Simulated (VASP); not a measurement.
# Ti2Ag in VASP: a series of runs

The runs below take Ti2Ag through single point, with PBEsol.

Everything below comes from runs of VASP 6.6.1. Logs are shortened: lines on timing, memory, paths and dates and some standing lists are left out, and cuts for length are marked.

### 1 The cell of the first run

It takes space group I4/mmm (No. 139, tetragonal). Conventional cell: a = 2.940 Å, b = 2.940 Å, c = 11.759 Å, α = 90.00°, β = 90.00°, γ = 90.00°. Within 3.7 Å of Ti (site symmetry 4mm) lie 8 Ti at 2.78 to 2.94 Å and 4 Ag at 2.90 Å. Within 3.9 Å of Ag (site symmetry 4/mmm) lie 10 Ti at 2.90 to 3.86 Å and 4 Ag at 2.94 Å.

### 2 Single point, PBEsol (biaxial strain in the a-b plane: +1.5 %)

INCAR

```
ALGO     = Normal         # electronic algorithm
EDIFF    = 1E-6           # SCF threshold, eV
ENCUT    = 630            # plane-wave cutoff, eV
GGA      = PS             # functional
GGA_COMPAT= F            
ISIF     = 2              # what is computed and relaxed
ISMEAR   = 0              # smearing method
LASPH    = T              # aspherical terms in the spheres
LCHARG   = F              # write CHGCAR
LREAL    = F              # projectors in reciprocal space
LWAVE    = F              # write WAVECAR
NBANDS   = 52             # bands
NELM     = 120            # most SCF steps
PREC     = Accurate       # precision mode
SIGMA    = 0.1            # smearing width, eV
```

KPOINTS

```
k-points
0
Gamma
  12 12 4
```

POSCAR

```
Ti2Ag
1.0
    2.9400692297      0.0000000000      0.0000000000
    0.0000000000      2.9400692297      0.0000000000
    0.0000000000      0.0000000000     11.7591339400
Ti Ag
4 2
Direct
    0.0000000000      0.0000000000      0.3284316209
    0.5000000000      0.5000000000      0.1715683791
    0.5000000000      0.5000000000      0.8284316209
    0.0000000000      0.0000000000      0.6715683791
    0.0000000000      0.0000000000      0.0000000000
    0.5000000000      0.5000000000      0.5000000000
```

Potentials or basis: VASP PAW PBE potentials, release 64 (Ti_sv, Ag_sv_GW).

Started as:

```sh
$ cat potpaw_PBE.64/Ti_sv/POTCAR potpaw_PBE.64/Ag_sv_GW/POTCAR > POTCAR
$ mpirun -np 1 vasp_std > vasp.out
```

OUTCAR:

```text
EDIFF = 1E-6
   ENCUT = 630
   GGA = PS
   ISIF = 2
   ISMEAR = 0
   LASPH = T
   LREAL = F
   NELM = 120
   PREC = Accurate

 ion  position               nearest neighbor table
   1  0.000  0.000  0.328-   2 2.78   2 2.78   2 2.78   2 2.78
   2  0.500  0.500  0.172-   1 2.78   1 2.78   1 2.78   1 2.78
   3  0.500  0.500  0.828-   4 2.78   4 2.78   4 2.78   4 2.78
   4  0.000  0.000  0.672-   3 2.78   3 2.78   3 2.78   3 2.78
   5  0.000  0.000  0.000-
   6  0.500  0.500  0.500-

  LATTYP: Found a simple tetragonal cell.
 ALAT       =     2.9400692297
 C/A-ratio  =     3.9996112409

  Lattice vectors:

 A1 = (   2.9400692297,   0.0000000000,   0.0000000000)
 A2 = (   0.0000000000,   2.9400692297,   0.0000000000)
 A3 = (   0.0000000000,   0.0000000000,  11.7591339400)

Analysis of symmetry for initial positions (statically):
=====================================================================
 Subroutine PRICEL returns following result:

  LATTYP: Found a body centered tetragonal cell.
 ALAT       =     2.9400692297
 C/A-ratio  =     3.9996112409

  Lattice vectors:

 A1 = (  -1.4700346149,   1.4700346149,   5.8795669700)
 A2 = (   1.4700346149,  -1.4700346149,   5.8795669700)
 A3 = (   1.4700346149,   1.4700346148,  -5.8795669700)

   2 primitive cells build up your supercell.

 Routine SETGRP: Setting up the symmetry group for a
 simple tetragonal supercell.

 Subroutine GETGRP returns: Found 16 space group operations
 (whereof 16 operations were pure point group operations)
 out of a pool of 16 trial point group operations.

The static configuration has the point symmetry D_4h.

Analysis of symmetry for dynamics (positions and initial velocities):
=====================================================================
 Subroutine PRICEL returns following result:

  LATTYP: Found a body centered tetragonal cell.
 ALAT       =     2.9400692297
 C/A-ratio  =     3.9996112409

  Lattice vectors:

 A1 = (  -1.4700346149,   1.4700346149,   5.8795669700)
 A2 = (   1.4700346149,  -1.4700346149,   5.8795669700)
 A3 = (   1.4700346149,   1.4700346148,  -5.8795669700)

   2 primitive cells build up your supercell.

 Routine SETGRP: Setting up the symmetry group for a
 simple tetragonal supercell.

 Subroutine GETGRP returns: Found 16 space group operations
 (whereof 16 operations were pure point group operations)
 out of a pool of 16 trial point group operations.

The dynamic configuration has the point symmetry D_4h.

 Subroutine INISYM returns: Found 16 space group operations
 (whereof 16 operations are pure point group operations),
 and found     2 'primitive' translations

----------------------------------------------------------------------------------------

                                     Primitive cell

  volume of cell :      50.8230

  direct lattice vectors                    reciprocal lattice vectors
    -1.470034615  1.470034615  5.879566970    -0.000000000  0.340128045  0.085040276
     1.470034615 -1.470034615  5.879566970     0.340128045  0.000000000  0.085040276
     1.470034615  1.470034615 -5.879566970     0.340128045  0.340128045  0.000000000

  length of vectors
     6.236289866  6.236289866  6.236289866     0.350597969  0.350597969  0.481013695

  position of ions in fractional coordinates (direct lattice)
     0.328431621  0.328431621  0.000000000
     0.671568379  0.671568379  0.000000000
     0.000000000  0.000000000  0.000000000

  ion indices of the primitive-cell ions
   primitive index   ion index
                 1           1
                 2           4
                 3           5

----------------------------------------------------------------------------------------

 KPOINTS: k-points

Automatic generation of k-mesh.
 Grid dimensions read from file:
 generate k-points for:   12   12    4

 Generating k-lattice:

  Cartesian coordinates                     Fractional coordinates (reciprocal lattice)
     0.028344004  0.000000000  0.000000000     0.083333333  0.000000000  0.000000000
[... 48 lines left out ...]

 number of electron      86.0000036 magnetization

 Free energy of the ion-electron system (eV)
  ---------------------------------------------------
  ext. energy  EPLUGINS =         0.00000000
  ---------------------------------------------------
  free energy    TOTEN  =       -36.33208650 eV

  energy without entropy =      -36.31121457  energy(sigma->0) =      -36.32165054

 E-fermi :   8.2201     XC(G=0): -12.1041

 val. band max:        8.2197404811   @ k =   0.2500   0.0000   0.0000
 cond. band min:       8.2261035166   @ k =   0.2500   0.0833   0.0000
 fundamental gap:      0.0063630354
 Fermi energy:         8.2201240338

 k-point     1 :       0.0000    0.0000    0.0000
  band No.  band energies     occupation
      1     -84.3381      2.00000
      2     -84.3380      2.00000
      3     -48.5702      2.00000
      4     -48.5661      2.00000
      5     -48.4358      2.00000
      6     -48.4308      2.00000
[... 44 lines left out ...]
     51      10.3916      0.00000
     52      10.4371      0.00000

 k-point     2 :       0.0833    0.0000    0.0000
  band No.  band energies     occupation
      1     -84.3378      2.00000
      2     -84.3377      2.00000
      3     -48.5652      2.00000
      4     -48.5616      2.00000
      5     -48.4352      2.00000
      6     -48.4308      2.00000
[... 44 lines left out ...]
     51      10.1766      0.00000
     52      10.2473      0.00000

 k-point     3 :       0.1667    0.0000    0.0000
  band No.  band energies     occupation
      1     -84.3369      2.00000
      2     -84.3369      2.00000
      3     -48.5511      2.00000
      4     -48.5486      2.00000
      5     -48.4343      2.00000
      6     -48.4314      2.00000
[... 44 lines left out ...]
     51       9.8497      0.00000
     52      10.0145      0.00000
[... 1046 lines left out ...]
 k-point    23 :       0.3333    0.3333    0.0000
  band No.  band energies     occupation
      1     -84.3314      2.00000
      2     -84.3314      2.00000
      3     -48.4623      2.00000
      4     -48.4614      2.00000
      5     -48.4282      2.00000
      6     -48.4272      2.00000
[... 44 lines left out ...]
     51      10.1954      0.00000
     52      10.2281      0.00000

 k-point    24 :       0.4167    0.3333    0.0000
  band No.  band energies     occupation
      1     -84.3306      2.00000
      2     -84.3306      2.00000
      3     -48.4473      2.00000
      4     -48.4464      2.00000
      5     -48.4296      2.00000
      6     -48.4286      2.00000
[... 44 lines left out ...]
     51      10.2388      0.00000
     52      10.5732      0.00000

 [... further k-points ...]

------------------------ aborting loop because EDIFF is reached ----------------------------------------

  FORCE on cell =-STRESS in cart. coord.  units (eV):
  Direction    XX          YY          ZZ          XY          YZ          ZX
  --------------------------------------------------------------------------------------
  -------------------------------------------------------------------------------------
  Total       -1.8279566     -1.8279566     -1.2865328      0.0000000      0.0000000     -0.0000000
  in kB      -28.8128367    -28.8128367    -20.2787421      0.0000000      0.0000000     -0.0000000
  external PRESSURE =     -25.9681385 kB  Pullay stress =       0.0000000 kB

 VOLUME and BASIS-vectors are now :
 -----------------------------------------------------------------------------
  energy-cutoff  :      630.00
  volume of cell :      101.65
      direct lattice vectors                 reciprocal lattice vectors
     2.940069230  0.000000000  0.000000000     0.340128045  0.000000000  0.000000000
     0.000000000  2.940069230  0.000000000     0.000000000  0.340128045  0.000000000
     0.000000000  0.000000000 11.759133940     0.000000000  0.000000000  0.085040276

 POSITION                                       TOTAL-FORCE (eV/Angst)
 -----------------------------------------------------------------------------------
      0.00000      0.00000      3.86207         0.000000      0.000000     -0.004917
      1.47003      1.47003      2.01750        -0.000000      0.000000      0.004917
      1.47003      1.47003      9.74164         0.000000      0.000000     -0.004917
      0.00000      0.00000      7.89706         0.000000      0.000000      0.004917
      0.00000      0.00000      0.00000         0.000000     -0.000000      0.000000
      1.47003      1.47003      5.87957        -0.000000     -0.000000      0.000000
 -----------------------------------------------------------------------------------
    total drift:                                0.000000     -0.000000      0.000000

  FREE ENERGIE OF THE ION-ELECTRON SYSTEM (eV)
  ---------------------------------------------------
  free  energy   TOTEN  =       -36.3320864991 eV

  energy  without entropy=      -36.3112145724  energy(sigma->0) =      -36.32165054
```

Run time: 11 min. Hardware: 1 thread of Intel Xeon Platinum 8259CL at 2.50GHz (Skylake/Cascade Lake), shared host; peak memory 0.6 GiB.

Results:

```yaml
Free_energy: -36.3321 eV
Pressure: -2.6 GPa
Largest_force: 0.005 eV/Å
Band_gap_on_the_k_mesh: zero (bands 43 and 44 overlap by 1.28 eV)
```

Forces on the atoms (eV/Å):
```
Ti   0.000  0.000 -0.005
Ti   0.000  0.000  0.005
Ti   0.000  0.000 -0.005
Ti   0.000  0.000  0.005
Ag   0.000  0.000  0.000
Ag   0.000  0.000  0.000
```

Stress tensor (GPa, compression positive):
```
-2.88  0.00  0.00
 0.00 -2.88  0.00
 0.00  0.00 -2.03
```

Levels at points of the mesh, in eV from the Fermi level:
| k point | band 39 | band 40 | band 41 | band 42 | band 43 | band 44 | band 45 | band 46 | band 47 | band 48 |
| --- | --- | --- | --- | --- | --- | --- | --- | --- | --- | --- |
| (0.00, 0.00, 0.00) | -1.63 | -1.49 | -1.48 | -1.19 | 0.16 | 0.33 | 0.77 | 0.92 | 0.92 | 1.17 |
| (0.50, 0.00, 0.00) | -1.40 | -1.40 | -0.50 | -0.50 | -0.41 | -0.41 | 0.50 | 0.50 | 0.53 | 0.53 |
| (0.50, 0.50, 0.00) | -1.51 | -1.51 | -0.87 | -0.87 | -0.19 | -0.19 | 1.81 | 1.81 | 2.31 | 2.31 |
| (0.00, 0.00, 0.50) | -1.56 | -1.56 | -1.30 | -1.30 | 0.25 | 0.25 | 1.03 | 1.03 | 1.03 | 1.03 |
| (0.50, 0.00, 0.50) | -1.09 | -1.09 | -0.98 | -0.98 | -0.03 | -0.03 | 0.46 | 0.46 | 0.48 | 0.48 |
| (0.50, 0.50, 0.50) | -1.31 | -1.31 | -1.31 | -1.31 | 0.63 | 0.63 | 0.63 | 0.63 | 2.37 | 2.37 |

Caveat: the cell differs from its parent crystal (biaxial strain in the a-b plane: +1.5 %); the PAW data sets were made with another functional, which shifts forces and pressure a little.

### 3 Single point, PBEsol

INCAR

```
SYSTEM = Ti2Ag
ALGO = Normal ; EDIFF = 1E-6
ENCUT = 500 ; GGA = PS
GGA_COMPAT = .False. ; ISIF = 2
ISMEAR = 0 ; LASPH = .True.
LCHARG = .False. ; LREAL = .False.
LWAVE = .False. ; NBANDS = 24
NELM = 120 ; PREC = Accurate
SIGMA = 0.1
```

KPOINTS

```
k-points
0
Gamma
  8 8 8
  0 0 0
```

POSCAR

```
Ti2Ag
1.0
   -1.4726641200      1.4726641200      5.9119578700
    1.4726641200     -1.4726641200      5.9119578700
    1.4726641200      1.4726641200     -5.9119578700
Ti Ag
2 1
Direct
    0.3284893800      0.3284893800      0.0000000000
    0.6715106200      0.6715106200      0.0000000000
    0.0000000000      0.0000000000      0.0000000000
```

Potentials or basis: VASP PAW PBE potentials, release 64 (Ti_sv, Ag).

Started as:

```sh
$ cat potpaw_PBE.64/Ti_sv/POTCAR potpaw_PBE.64/Ag/POTCAR > POTCAR
$ mpirun -np 1 vasp_std > vasp.out
```

It took 4.7 min on 1 thread of Oxide Virtual Turin-like, shared host; peak memory 0.31 GiB.

The run converged. Its results:

| Quantity | Value |
| --- | --- |
| Free energy | -20.2148 eV |
| Pressure | -3.5 GPa |
| Largest force | 0.015 eV/Å |
| Band gap on the k mesh | zero (an odd number of electrons rules out a gap without spin polarisation) |

Forces on the atoms (eV/Å):
```
Ti   0.000  0.000 -0.015
Ti   0.000  0.000  0.015
Ag   0.000  0.000  0.000
```

Stress tensor (GPa, compression positive):
```
-3.71  0.00  0.00
 0.00 -3.71  0.00
 0.00  0.00 -3.23
```

Levels at points of the mesh, in eV from the Fermi level:
```csv
k point,band 14,band 15,band 16,band 17,band 18,band 19,band 20,band 21
"(0.00, 0.00, 0.00)",-4.04,-3.16,-1.59,-1.51,0.32,0.76,1.18,1.18
"(0.50, 0.00, 0.00)",-2.77,-1.74,-1.08,-0.95,-0.01,0.46,0.48,0.74
"(0.50, 0.50, 0.00)",-2.15,-1.51,-1.49,-0.85,-0.15,1.84,2.29,2.33
"(0.50, 0.50, 0.50)",-4.56,-4.04,-1.45,-1.18,0.16,0.93,0.93,1.78
```

Caveat: the cell stands under tension; the PAW data sets were made with another functional, which shifts forces and pressure a little.

### 4 Single point, PBEsol (uniaxial strain along a: -1.5 %)

INCAR

```
ALGO = Normal
EDIFF = 1E-6
ENCUT = 500
GGA = PS
GGA_COMPAT = F
ISIF = 2
ISMEAR = 0
LASPH = T
LCHARG = T
LELF = T
LREAL = F
LVHAR = T
LWAVE = F
NBANDS = 44
NELM = 120
PREC = Accurate
SIGMA = 0.1
```

KPOINTS

```
k-points
0
Gamma
  12 12 4
```

POSCAR

```
Ti2Ag
1.0
    2.8531706318      0.0000000000      0.0000000000
    0.0000000000      2.9074822555      0.0000000000
    0.0000000000      0.0000000000     11.9104245129
Ti Ag
4 2
Direct
    0.0000000000      0.0000000000      0.3284316209
    0.5000000000      0.5000000000      0.1715683791
    0.5000000000      0.5000000000      0.8284316209
    0.0000000000      0.0000000000      0.6715683791
    0.0000000000      0.0000000000      0.0000000000
    0.5000000000      0.5000000000      0.5000000000
```

Started as:

```sh
$ cat potpaw_PBE.64/Ti_sv/POTCAR potpaw_PBE.64/Ag/POTCAR > POTCAR
$ mpirun -np 1 vasp_std > vasp.out
```

Run time: 15 min. Hardware: 1 thread of Oxide Virtual Turin-like, shared host; peak memory 0.53 GiB.

Results (log left out):

```yaml
Free_energy: -40.4560 eV
Pressure: 0.8 GPa
Largest_force: 0.029 eV/Å
Band_gap_on_the_k_mesh: zero (bands 35 and 36 overlap by 1.40 eV)
```

Forces on the atoms (eV/Å):
```
Ti   0.000  0.000 -0.029
Ti   0.000  0.000  0.029
Ti   0.000  0.000 -0.029
Ti   0.000  0.000  0.029
Ag   0.000  0.000  0.000
Ag   0.000  0.000  0.000
```

Stress tensor (GPa, compression positive):
```
 2.47  0.00  0.00
 0.00 -0.82  0.00
 0.00  0.00  0.64
```

Levels at points of the mesh, in eV from the Fermi level:
| k point | band 33 | band 34 | band 35 | band 36 | band 37 | band 38 |
| --- | --- | --- | --- | --- | --- | --- |
| (0.00, 0.00, 0.00) | -1.51 | -1.31 | 0.08 | 0.24 | 0.57 | 0.99 |
| (0.50, 0.00, 0.00) | -0.38 | -0.38 | -0.28 | -0.28 | 0.47 | 0.47 |
| (0.00, 0.50, 0.00) | -0.51 | -0.51 | -0.44 | -0.44 | 0.38 | 0.38 |
| (0.50, 0.50, 0.00) | -0.86 | -0.86 | -0.06 | -0.06 | 2.11 | 2.11 |
| (0.00, 0.00, 0.50) | -1.43 | -1.43 | 0.16 | 0.16 | 1.10 | 1.10 |
| (0.50, 0.00, 0.50) | -0.80 | -0.80 | 0.06 | 0.06 | 0.47 | 0.47 |
| (0.00, 0.50, 0.50) | -1.02 | -1.02 | -0.09 | -0.09 | 0.36 | 0.36 |
| (0.50, 0.50, 0.50) | -1.29 | -1.29 | 0.77 | 0.77 | 0.83 | 0.83 |

Caveat: the cell differs from its parent crystal (uniaxial strain along a: -1.5 %); the PAW data sets were made with another functional, which shifts forces and pressure a little.

### 5 Single point, PBEsol (uniaxial strain along a: -1.5 %, then relaxed in part)

INCAR

```
SYSTEM = Ti2Ag
ALGO = Normal
EDIFF = 1E-6
ENCUT = 500
GGA = PS
GGA_COMPAT = .False.
ISIF = 2
ISMEAR = 0
LASPH = .True.
LCHARG = .True.
LELF = .True.
LREAL = .False.
LVHAR = .True.
LWAVE = .False.
NBANDS = 44
NELM = 120
PREC = Accurate
SIGMA = 0.1
```

KPOINTS

```
k-points
0
Gamma
  12 12 4
  0 0 0
```

POSCAR

```
Ti2Ag
1.0
    2.8531706318      0.0000000000      0.0000000000
    0.0000000000      2.8830420443      0.0000000000
    0.0000000000      0.0000000000     12.0405880397
Ti Ag
4 2
Direct
    0.0000000000      0.0000000000      0.3281308351
    0.5000000000      0.5000000000      0.1718691649
    0.5000000000      0.5000000000      0.8281308351
    0.0000000000      0.0000000000      0.6718691649
    0.0000000000      0.0000000000      0.0000000000
    0.5000000000      0.5000000000      0.5000000000
```

Started as:

```sh
$ cat potpaw_PBE.64/Ti_sv/POTCAR potpaw_PBE.64/Ag/POTCAR > POTCAR
$ mpirun -np 1 vasp_std > vasp.out
```

It took 17 min on 1 thread of Oxide Virtual Turin-like, shared host; peak memory 0.53 GiB.

It converged, with:

```yaml
Free_energy: -40.4607 eV
Pressure: 0.4 GPa
Largest_force: 0.013 eV/Å
Band_gap_on_the_k_mesh: zero (bands 35 and 36 overlap by 1.41 eV)
```

Forces on the atoms (eV/Å):
```
Ti   0.000  0.000 -0.013
Ti   0.000  0.000  0.013
Ti   0.000  0.000 -0.013
Ti   0.000  0.000  0.013
Ag   0.000  0.000  0.000
Ag   0.000  0.000  0.000
```

Stress tensor (GPa, compression positive):
```
 1.62  0.00  0.00
 0.00 -0.22  0.00
 0.00  0.00 -0.17
```

Levels at points of the mesh, in eV from the Fermi level:
```tsv
k point	band 32	band 33	band 34	band 35	band 36	band 37	band 38	band 39
(0.00, 0.00, 0.00)	-1.62	-1.50	-1.35	0.07	0.22	0.46	1.08	1.19
(0.50, 0.00, 0.00)	-1.15	-0.39	-0.39	-0.28	-0.28	0.43	0.43	0.53
(0.00, 0.50, 0.00)	-1.24	-0.46	-0.46	-0.37	-0.37	0.38	0.38	0.47
(0.50, 0.50, 0.00)	-1.53	-0.84	-0.84	0.02	0.02	2.22	2.22	2.40
(0.00, 0.00, 0.50)	-1.56	-1.48	-1.48	0.15	0.15	1.17	1.17	1.19
(0.50, 0.00, 0.50)	-0.98	-0.77	-0.77	0.03	0.03	0.43	0.43	0.48
(0.00, 0.50, 0.50)	-1.01	-0.90	-0.90	-0.05	-0.05	0.37	0.37	0.43
(0.50, 0.50, 0.50)	-1.30	-1.27	-1.27	0.85	0.85	0.88	0.88	2.54
```

Caveat: the cell differs from its parent crystal (uniaxial strain along a: -1.5 %, then relaxed in part); the PAW data sets were made with another functional, which shifts forces and pressure a little.

### 6 Summary

| potentials or basis | cell | k mesh | cutoff (eV) | gap on the mesh (eV) | pressure (GPa) | largest force (eV/Å) |
| --- | --- | --- | --- | --- | --- | --- |
| VASP PAW PBE potentials, release 64 (Ti_sv, Ag_sv_GW) | a = 2.940, b = 2.940, c = 11.759 Å, 6 atoms, atomic positions A | 12 × 12 × 4 | 630 | none | -2.6 | - |
| VASP PAW PBE potentials, release 64 (Ti_sv, Ag) | a = 6.268 Å, angles 152.8, 152.8, 38.8°, 3 atoms, atomic positions B | 8 × 8 × 8 | 500 | none | -3.5 | 0.02 |
| VASP PAW PBE potentials, release 64 (Ti_sv, Ag) | a = 2.853, b = 2.907, c = 11.910 Å, 6 atoms, atomic positions A | 12 × 12 × 4 | 500 | none | 0.8 | 0.03 |
| VASP PAW PBE potentials, release 64 (Ti_sv, Ag) | a = 2.853, b = 2.883, c = 12.041 Å, 6 atoms, atomic positions C | 12 × 12 × 4 | 500 | none | 0.4 | 0.01 |

Alike in all rows: task single point; level PBEsol; no spin polarisation; smearing gaussian 0.1 eV.

Caveats: the PAW data sets were made with another functional, which shifts forces and pressure a little; the cell stands under tension (at least some runs).

Total energies depend on the potentials used, so only differences within one code and one set of settings carry meaning.
